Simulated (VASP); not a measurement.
# Sr4S3O (P1) in VASP: notebook

The runs below take Sr4S3O through single point, with PBEsol.

All numbers are computed with VASP 6.6.1; they aren't measurements. Logs are shortened: lines on timing, memory, paths and dates and some standing lists are left out, and cuts for length are marked.

### 1 The cell of the first run

The typed cell holds 16 atoms: a = 8.403 Å, b = 8.403 Å, c = 8.403 Å, α = 60.00°, β = 60.00°, γ = 60.00°.

### 2 Single point, PBEsol

INCAR reads:

```
PREC = Accurate ; ENCUT = 520
EDIFF = 1E-6 ; ISMEAR = -1
SIGMA = 0.0689 ; LREAL = Auto
LASPH = True ; NELM = 100
ALGO = Normal ; ISIF = 2
LWAVE = False ; LCHARG = True
GGA = PS ; LELF = True
LVHAR = True ; NBANDS = 78
```

KPOINTS reads:

```
Automatic mesh
0
Gamma
  2 2 2
  0.5 0.5 0.5
```

POSCAR reads:

```
Sr4S3O
1.0
   -5.9420938545      5.9420938545      0.0000000000
    0.0000000000      5.9420938545     -5.9420938545
   -5.9420938545      0.0000000000     -5.9420938545
Sr S O
8 6 2
Direct
    0.7809915349      0.2351263770      0.2202360030
    0.2534699951      0.7457643061      0.7369561315
    0.7567860101      0.7567016964      0.7327774698
    0.2381460197      0.2461012962      0.2641250775
    0.2438615134      0.7563231262      0.2444362266
    0.7476362051      0.2316887841      0.7865351195
    0.7469296360      0.7598750728      0.2479731953
    0.2640029825      0.2724557268      0.7412111972
    0.5143201327     -0.0251915408      0.0186473830
   -0.0274197958      0.5197595453      0.4876366936
    0.4902113752      0.4853442357      0.0111920144
   -0.0186685035      0.0283534734      0.5083453870
    0.0096274986      0.5001002294     -0.0071541280
    0.4762651970      0.0072308686      0.5116175500
    0.4691649220      0.4731062936      0.5070789984
   -0.0319076078     -0.0264674379      0.0732534710
```

Potentials or basis: VASP PAW PBE potentials, release 64 (Sr_sv, S, O).

Started as:

```console
> cat potpaw_PBE.64/Sr_sv/POTCAR potpaw_PBE.64/S/POTCAR potpaw_PBE.64/O/POTCAR > POTCAR
> mpirun -np 1 vasp_std > vasp.out
```

OUTCAR:

```text
PREC = Accurate
   ENCUT = 520
   EDIFF = 1E-6
   ISMEAR = -1
   LREAL = Auto
   LASPH = True
   NELM = 100
   ISIF = 2
   GGA = PS

 ion  position               nearest neighbor table
   1  0.781  0.235  0.220-  16 2.48  13 2.94  12 2.94  11 2.99  15 3.15  14 3.19   6 3.81   5 3.96
                             7 4.03   8 4.06   4 4.09   3 4.17   3 4.24   4 4.35   8 4.37   7 4.39
   2  0.253  0.746  0.737-  14 2.89  13 2.91  12 2.99  15 3.01  11 3.04  16 3.38   8 3.92   4 4.09
                             7 4.13   5 4.14   3 4.15   6 4.18   6 4.25   3 4.26   5 4.27   7 4.28
   3  0.757  0.757  0.733-  10 2.87  12 2.96  14 2.99   9 3.01  13 3.05  11 3.20   5 4.10   7 4.10
                             2 4.15   1 4.17   8 4.17   6 4.20   6 4.24   8 4.24   1 4.24   2 4.26
   4  0.238  0.246  0.264-  12 2.83  14 2.89  11 2.92  10 2.97  13 2.98   9 3.08   1 4.09   2 4.09
                             6 4.15   5 4.18   7 4.18   8 4.19   7 4.22   5 4.23   8 4.24   6 4.26
   5  0.244  0.756  0.244-  16 2.69   9 2.92  15 2.92  11 3.00  10 3.02  12 3.19   1 3.96   3 4.10
                             8 4.13   2 4.14   7 4.15   4 4.18   4 4.23   7 4.26   2 4.27   8 4.29
   6  0.748  0.232  0.787-  11 2.85  12 2.88   9 2.92  16 3.03  10 3.08  15 3.33   1 3.81   7 3.92
                             8 4.10   4 4.15   2 4.18   3 4.20   3 4.24   2 4.25   4 4.26   8 4.34
   7  0.747  0.760  0.248-  16 2.61   9 2.75  10 2.77  14 3.04  13 3.06  15 3.36   6 3.92   1 4.03
                             3 4.10   2 4.13   5 4.15   4 4.18   4 4.22   5 4.26   2 4.28   3 4.30
   8  0.264  0.272  0.741-  15 2.43  13 2.85  14 2.96   9 3.15  10 3.25  16 3.55   2 3.92   1 4.06
                             6 4.10   5 4.13   3 4.17   4 4.19   4 4.24   3 4.24   5 4.29   6 4.34
   9  0.514  0.975  0.019-   7 2.75   6 2.92   5 2.92   3 3.01   4 3.08   8 3.15
  10  0.973  0.520  0.488-   7 2.77   3 2.87   4 2.97   5 3.02   6 3.08   8 3.25
  11  0.490  0.485  0.011-   6 2.85   4 2.92   1 2.99   5 3.00   2 3.04   3 3.20
  12  0.981  0.028  0.508-   4 2.83   6 2.88   1 2.94   3 2.96   2 2.99   5 3.19
  13  0.010  0.500  0.993-   8 2.85   2 2.91   1 2.94   4 2.98   3 3.05   7 3.06
  14  0.476  0.007  0.512-   2 2.89   4 2.89   8 2.96   3 2.99   7 3.04   1 3.19
  15  0.469  0.473  0.507-   8 2.43   5 2.92   2 3.01   1 3.15   6 3.33   7 3.36
  16  0.968  0.974  0.073-   1 2.48   7 2.61   5 2.69   6 3.03   2 3.38   8 3.55

  LATTYP: Found a face centered cubic cell.
 ALAT       =    11.8841877090

  Lattice vectors:

 A1 = (  -5.9420938545,   5.9420938545,   0.0000000000)
 A2 = (   0.0000000000,   5.9420938545,  -5.9420938545)
 A3 = (  -5.9420938545,   0.0000000000,  -5.9420938545)

Analysis of symmetry for initial positions (statically):
=====================================================================
 Subroutine PRICEL returns:
 Original cell was already a primitive cell.

 Routine SETGRP: Setting up the symmetry group for a
 face centered cubic supercell.

 Subroutine GETGRP returns: Found  1 space group operations
 (whereof  1 operations were pure point group operations)
 out of a pool of 48 trial point group operations.

The static configuration has the point symmetry C_1 .

Analysis of symmetry for dynamics (positions and initial velocities):
=====================================================================
 Subroutine PRICEL returns:
 Original cell was already a primitive cell.

 Routine SETGRP: Setting up the symmetry group for a
 face centered cubic supercell.

 Subroutine GETGRP returns: Found  1 space group operations
 (whereof  1 operations were pure point group operations)
 out of a pool of 48 trial point group operations.

The dynamic configuration has the point symmetry C_1 .

 Subroutine INISYM returns: Found  1 space group operations
 (whereof  1 operations are pure point group operations),
 and found     1 'primitive' translations

----------------------------------------------------------------------------------------

                                     Primitive cell

  volume of cell :     419.6126

  direct lattice vectors                    reciprocal lattice vectors
    -5.942093855  5.942093855  0.000000000    -0.084145423  0.084145423  0.084145423
     0.000000000  5.942093855 -5.942093855     0.084145423  0.084145423 -0.084145423
    -5.942093855  0.000000000 -5.942093855    -0.084145423 -0.084145423 -0.084145423

  length of vectors
[... 40 lines left out ...]

 KPOINTS: Automatic mesh

Automatic generation of k-mesh.
 Grid dimensions read from file:
 generate k-points for:    2    2    2

 Generating k-lattice:

  Cartesian coordinates                     Fractional coordinates (reciprocal lattice)
    -0.042072711  0.042072711  0.042072711     0.500000000  0.000000000  0.000000000
     0.042072711  0.042072711 -0.042072711     0.000000000  0.500000000  0.000000000
    -0.042072711 -0.042072711 -0.042072711     0.000000000  0.000000000  0.500000000

[... 29 lines left out ...]
   NGXF,Y,Z  is equivalent  to a cutoff of  25.32, 25.32, 25.32 a.u.
 SYSTEM =  unknown system
   PREC   = accura    normal or accurate (medium, high low for compatibility)
   ISTART =      0    job   : 0-new  1-cont  2-samecut
   ICHARG =      2    charge: 1-file 2-atom 10-const
   ISPIN  =      1    spin polarized calculation?
   LNONCOLLINEAR =      F non collinear calculations
   LSORBIT =      F    spin-orbit coupling
   LASPH  =      T    aspherical Exc in radial PAW
   ENCUT  =  520.0 eV  38.22 Ry    6.18 a.u.  15.62 15.62 15.62*2*pi/ulx,y,z
   NELM   =    100;   NELMIN=  2; NELMDL= -5     # of ELM steps
   EDIFF  = 0.1E-05   stopping-criterion for ELM
   LREAL  =      T    real-space projection
   EDIFFG = 0.1E-04   stopping-criterion for IOM
   NSW    =      0    number of steps for IOM
   IBRION =     -1    ionic relax: 0-MD 1-quasi-New 2-CG
   NFREE  =      0    steps in history (QN), initial steepest desc. (CG)
   ISIF   =      2    stress and relaxation
   ISYM   =      2    0-nonsym 1-usesym 2-fastsym
   POTIM  = 0.5000    time-step for ionic-motion
   TEBEG  =    0.0;   TEEND  =   0.0 temperature during run
   PSTRESS=    0.0 pullay stress
   NELECT =     128.0000    total number of electrons
   NUPDOWN=      -1.0000    fix difference up-down
   EMIN   =  10.00;   EMAX   =-10.00  energy-range for DOS
   EFERMI =   0.00;   METHOD = LEGACY
   ISMEAR =    -1;   SIGMA  =   0.07  broadening in eV -4-tet -1-fermi 0-gaus
   EFERMI_NEDOS =   21; number of points for ismear=-14 and -15
   IALGO  =     38    algorithm
   IMIX   =      4    mixing-type and parameters
     AMIX     =   0.40;   BMIX     =  1.00
     AMIX_MAG =   1.60;   BMIX_MAG =  1.00
  volume/ion in A,a.u.               =      26.23       176.98
  Fermi-wavevector in a.u.,A,eV,Ry     =   1.102035  2.082544 16.524014  1.214481
  Thomas-Fermi vector in A             =   2.238471
   LORBIT       =      0    0 simple, 1 ext, 2 COOP (PROOUT), +10 PAW based schemes
   GGA     = PS    functional components
   LHFCALC =     F    Hartree Fock is set to
   AEXX    =    0.0000 exact exchange contribution
   IVDW    =     0    specifies the selected vdW correction
   LEPSILON=     F    determine dielectric tensor
   LRPA    =     F    only Hartree local field effects (RPA)
 non-spin polarized calculation
  energy-cutoff  :      520.00
  volume of cell :      419.61
 maximum number of plane-waves:     11342
 NGX is ok and might be reduce to    64
   NGX = 31   NGY = 31   NGZ = 31

 number of electron     128.0000001 magnetization

 Free energy of the ion-electron system (eV)
  ---------------------------------------------------
  ext. energy  EPLUGINS =         0.00000000
  ---------------------------------------------------
  free energy    TOTEN  =       -85.67686467 eV

  energy without entropy =      -85.67686465  energy(sigma->0) =      -85.67686466

 E-fermi :   3.0103     XC(G=0):  -9.0526

 val. band max:        1.6788171166   @ k =   0.0000   0.2500   0.0000
 cond. band min:       4.2692418162   @ k =   0.2500   0.2500   0.2500
 fundamental gap:      2.5904246996
 Fermi energy:         3.0102911896

 k-point     1 :       0.2500    0.2500    0.2500
  band No.  band energies     occupation
      1     -32.1896      2.00000
      2     -32.1598      2.00000
      3     -32.0060      2.00000
      4     -31.8618      2.00000
      5     -31.7059      2.00000
      6     -31.6822      2.00000
[... 1253 lines left out ...]
     75       6.6630      0.00000
     76       6.8981      0.00000
 [bands above 76 left out]

------------------------ aborting loop because EDIFF is reached ----------------------------------------

  FORCE on cell =-STRESS in cart. coord.  units (eV):
  Direction    XX          YY          ZZ          XY          YZ          ZX
  --------------------------------------------------------------------------------------
  -------------------------------------------------------------------------------------
  Total       -4.6897436     -4.4585651     -4.9577750      0.0110719      0.1567620      0.5941748
  in kB      -17.9065188    -17.0238262    -18.9299244      0.0422750      0.5985533      2.2686961
  external PRESSURE =     -17.9534231 kB  Pullay stress =       0.0000000 kB

 VOLUME and BASIS-vectors are now :
 -----------------------------------------------------------------------------
  energy-cutoff  :      520.00
  volume of cell :      419.61
      direct lattice vectors                 reciprocal lattice vectors
    -5.942093855  5.942093855  0.000000000    -0.084145423  0.084145423  0.084145423
     0.000000000  5.942093855 -5.942093855     0.084145423  0.084145423 -0.084145423
    -5.942093855  0.000000000 -5.942093855    -0.084145423 -0.084145423 -0.084145423

 POSITION                                       TOTAL-FORCE (eV/Angst)
 -----------------------------------------------------------------------------------
     -5.94939      6.03787     -2.70581         0.025729     -0.723573     -0.435884
     -5.88521      5.93754     -8.81046        -0.325405     -0.141937      0.345456
     -8.85113      8.99329     -8.85062         0.000499     -0.384020     -0.356348
     -2.98454      2.87744     -3.03181         0.086957      0.452681     -0.081113
     -2.90151      5.94319     -5.94661        -0.029045     -0.496754      0.155489
     -9.11619      5.81924     -6.05038         0.188980      0.331793      0.249202
[... 8 lines left out ...]
     -5.80093      5.59906     -5.82435         0.158327     -0.156140     -0.867967
     -6.18777     11.53732     -6.22010         0.397911      0.068182     -0.112965
 -----------------------------------------------------------------------------------
    total drift:                                0.002758      0.000426     -0.003276

  FREE ENERGIE OF THE ION-ELECTRON SYSTEM (eV)
  ---------------------------------------------------
  free  energy   TOTEN  =       -85.6768646651 eV

  energy  without entropy=      -85.6768646466  energy(sigma->0) =      -85.67686466
```

Run time: 9.7 min. Hardware: 1 thread of Intel Xeon 6975P-C (Granite Rapids), shared host; peak memory 0.75 GiB.

What came out:

```yaml
Free_energy: -85.6769 eV
Pressure: -1.8 GPa
Largest_force: 1.268 eV/Å
Band_gap_on_the_k_mesh: 2.59 eV
```

Forces in eV/Å, atoms in the order of the input:
```
Sr   0.026 -0.724 -0.436
Sr  -0.325 -0.142  0.345
Sr   0.000 -0.384 -0.356
Sr   0.087  0.453 -0.081
Sr  -0.029 -0.497  0.155
Sr   0.189  0.332  0.249
Sr  -0.423  0.392  0.078
Sr   0.177  0.901  0.746
S    1.153  0.033 -0.146
S   -1.239 -0.271  0.010
S    0.214  0.558 -0.155
S   -0.309 -0.500  0.604
S    0.256 -0.172 -0.251
S   -0.334  0.108  0.220
O    0.158 -0.156 -0.868
O    0.398  0.068 -0.113
```

Levels at points of the mesh, in eV from the valence-band top:
```tsv
k point	band 62	band 63	band 64	band 65	band 66	band 67
(0.25, 0.25, 0.25)	-0.16	-0.07	-0.03	2.59	2.70	2.78
```

Caveat: the atoms stand as in a frame of molecular dynamics; the PAW data sets were made with another functional, which shifts forces and pressure a little; a shifted mesh leaves out Γ, where band edges can lie.

### 3 Single point, PBEsol

INCAR reads:

```
PREC = Accurate
ENCUT = 520
EDIFF = 1E-6
ISMEAR = -1
SIGMA = 0.0689
LREAL = Auto
LASPH = T
NELM = 100
ALGO = Normal
ISIF = 2
LWAVE = F
LCHARG = F
GGA = PS
NBANDS = 78
```

KPOINTS is that of step 2.

POSCAR reads:

```
Sr4S3O
1.0
   -5.9420938545      5.9420938545      0.0000000000
    0.0000000000      5.9420938545     -5.9420938545
   -5.9420938545      0.0000000000     -5.9420938545
Sr S O
8 6 2
Direct
    0.7967316094      0.2201944352      0.2050859562
    0.2636033759      0.7309492422      0.7242956953
    0.7543873607      0.7625804322      0.7253657727
    0.2293209319      0.2492236805      0.2730810956
    0.2338112682      0.7545790440      0.2440955218
    0.7508264947      0.2156392227      0.8143184235
    0.7533727352      0.7681138353      0.2456855337
    0.2886942788      0.2926876523      0.7184921014
    0.4922755466     -0.0108540022      0.0087012257
   -0.0261869812      0.4939818475      0.5186001055
    0.4865794905      0.4981176791      0.0040211415
   -0.0242465036      0.0158129444      0.5208556236
   -0.0019365228      0.5096328120     -0.0075475078
    0.4735193635      0.0019579798      0.5209263899
    0.3907858167      0.5471559487      0.5280864081
   -0.0778657341     -0.0314507823      0.1120743826
```

Potentials or basis: VASP PAW PBE potentials, release 64 (Sr_sv, S, O).

Started as:

```console
> cat potpaw_PBE.64/Sr_sv/POTCAR potpaw_PBE.64/S/POTCAR potpaw_PBE.64/O/POTCAR > POTCAR
> mpirun -np 1 vasp_std > vasp.out
```

Run time: 12 min. Hardware: 1 thread of Intel Xeon 6975P-C (Granite Rapids), shared host; peak memory 0.75 GiB.

Results (log left out):

| Item | Value |
| --- | --- |
| Free energy | -86.2581 eV |
| Pressure | 0.1 GPa |
| Largest force | 1.752 eV/Å |
| Band gap on the k mesh | 3.15 eV |

Forces on the atoms (eV/Å):
```
Sr  -0.035 -0.168 -1.744
Sr  -0.012 -0.009  0.157
Sr  -0.328 -0.686 -0.532
Sr   0.144  0.239  0.156
Sr  -0.546 -0.276 -0.232
Sr  -0.068  0.370  0.585
Sr  -0.072 -1.079  0.238
Sr   0.336 -0.453  0.287
S    0.152  0.194 -0.278
S   -0.280 -0.029  0.199
S   -0.178  0.076 -0.048
S    0.292  0.144  0.157
S   -0.123 -0.344 -0.105
S    0.081  0.485  0.126
O    0.310  0.670  0.015
O    0.326  0.865  1.019
```

Stress tensor (GPa, compression positive):
```
-1.91  0.02 -0.16
 0.02  1.18 -0.52
-0.16 -0.52  0.95
```

Levels at points of the mesh, in eV from the valence-band top:
```
           k point  band 60  band 61  band 62  band 63  band 64  band 65  band 66  band 67  band 68  band 69
(0.25, 0.25, 0.25)    -0.27    -0.15    -0.08    -0.03     0.00     3.15     3.37     3.50     3.71     4.12
```

Caveat: the atoms stand as in a frame of molecular dynamics; the PAW data sets were made with another functional, which shifts forces and pressure a little; a shifted mesh leaves out Γ, where band edges can lie.

### 4 Single point, PBEsol

INCAR reads:

```
PREC     = Accurate       # precision mode
ENCUT    = 520            # plane-wave cutoff, eV
EDIFF    = 1E-6           # SCF threshold, eV
ISMEAR   = -1             # smearing method
SIGMA    = 0.0689         # smearing width, eV
LREAL    = Auto         
LASPH    = True           # aspherical terms in the spheres
NELM     = 100            # most SCF steps
ALGO     = Normal         # electronic algorithm
ISIF     = 2              # what is computed and relaxed
LWAVE    = False          # write WAVECAR
LCHARG   = True           # write CHGCAR
GGA      = PS             # functional
LELF     = True           # ELF
LVHAR    = True         
NBANDS   = 78             # bands
```

KPOINTS is that of step 3.

POSCAR reads:

```
Sr4S3O
1.0
   -5.9420938545      5.9420938545      0.0000000000
    0.0000000000      5.9420938545     -5.9420938545
   -5.9420938545      0.0000000000     -5.9420938545
Sr S O
8 6 2
Direct
    0.7927601137      0.2166079890      0.2110027258
    0.2699395262      0.7207933945      0.7209106932
    0.7403920415      0.7626559107      0.7376864296
    0.2239563246      0.2549373230      0.2751135442
    0.2229547416      0.7480024902      0.2536026924
    0.7675573816      0.1945253691      0.8320383557
    0.7539275060      0.7632780819      0.2517686588
    0.3069972546      0.3081034303      0.6930475352
    0.4598006304      0.0267280363     -0.0069067405
   -0.0086546092      0.4525658069      0.5560012314
    0.4906308401      0.5095544726     -0.0005332295
   -0.0304329592      0.0092293224      0.5158894449
   -0.0234133798      0.5099386806      0.0082138555
    0.4897191245      0.0089236221      0.5075062888
    0.3817810784      0.6430295605      0.4350797990
   -0.0664360930     -0.0066738259      0.0402480179
```

Started as:

```console
> cat potpaw_PBE.64/Sr_sv/POTCAR potpaw_PBE.64/S/POTCAR potpaw_PBE.64/O/POTCAR > POTCAR
> mpirun -np 1 vasp_std > vasp.out
```

Run time: 10 min. Hardware: 1 thread of Intel Xeon 6975P-C (Granite Rapids), shared host; peak memory 0.74 GiB.

It converged, with:

| Property | Result |
| --- | --- |
| Free energy | -85.5148 eV |
| Pressure | -0.1 GPa |
| Largest force | 3.461 eV/Å |
| Band gap on the k mesh | 2.98 eV (least direct gap 3.01 eV) |

Forces on the atoms (eV/Å):
```
Sr   0.081 -0.061 -0.274
Sr   0.642  0.468 -0.408
Sr  -0.564 -0.569 -0.488
Sr   0.141 -0.006  0.616
Sr   1.587  0.475  0.203
Sr   0.894  0.261  0.751
Sr   0.483 -0.543  0.254
Sr   0.547 -0.009  0.061
S   -0.602  0.195 -0.012
S    0.851  0.609 -0.218
S   -0.037 -0.399  0.289
S    0.155  0.280 -0.197
S   -0.239  0.454  0.216
S    0.241  0.143  0.159
O   -3.375 -0.637 -0.430
O   -0.806 -0.660 -0.522
```

Stress tensor (GPa, compression positive):
```
 1.12 -0.13  0.16
-0.13 -1.17 -0.47
 0.16 -0.47 -0.25
```

Levels at points of the mesh, in eV from the valence-band top:
| k point | band 62 | band 63 | band 64 | band 65 | band 66 | band 67 |
| --- | --- | --- | --- | --- | --- | --- |
| (0.25, 0.25, 0.25) | -0.23 | -0.14 | 0.00 | 3.01 | 3.17 | 3.40 |

Caveat: the atoms stand as in a frame of molecular dynamics; the PAW data sets were made with another functional, which shifts forces and pressure a little; a shifted mesh leaves out Γ, where band edges can lie.

### 5 The runs side by side

```tsv
cell	gap on the mesh (eV)	pressure (GPa)	largest force (eV/Å)
as given, atomic positions A	2.59	-1.8	1.27
as given, atomic positions B	3.15	0.1	1.75
as given, atomic positions C	2.98	-0.1	3.46
```

Alike in all rows: task single point; level PBEsol; potentials or basis VASP PAW PBE potentials, release 64 (Sr_sv, S, O); no spin polarisation; k mesh 2 × 2 × 2, shifted; cutoff (eV) 520; smearing fermi-dirac 0.0689 eV.

Caveats: the atoms stand as in a frame of molecular dynamics; the PAW data sets were made with another functional, which shifts forces and pressure a little; a shifted mesh leaves out Γ, where band edges can lie.

Absolute energies hang on the potentials; compare differences alone.
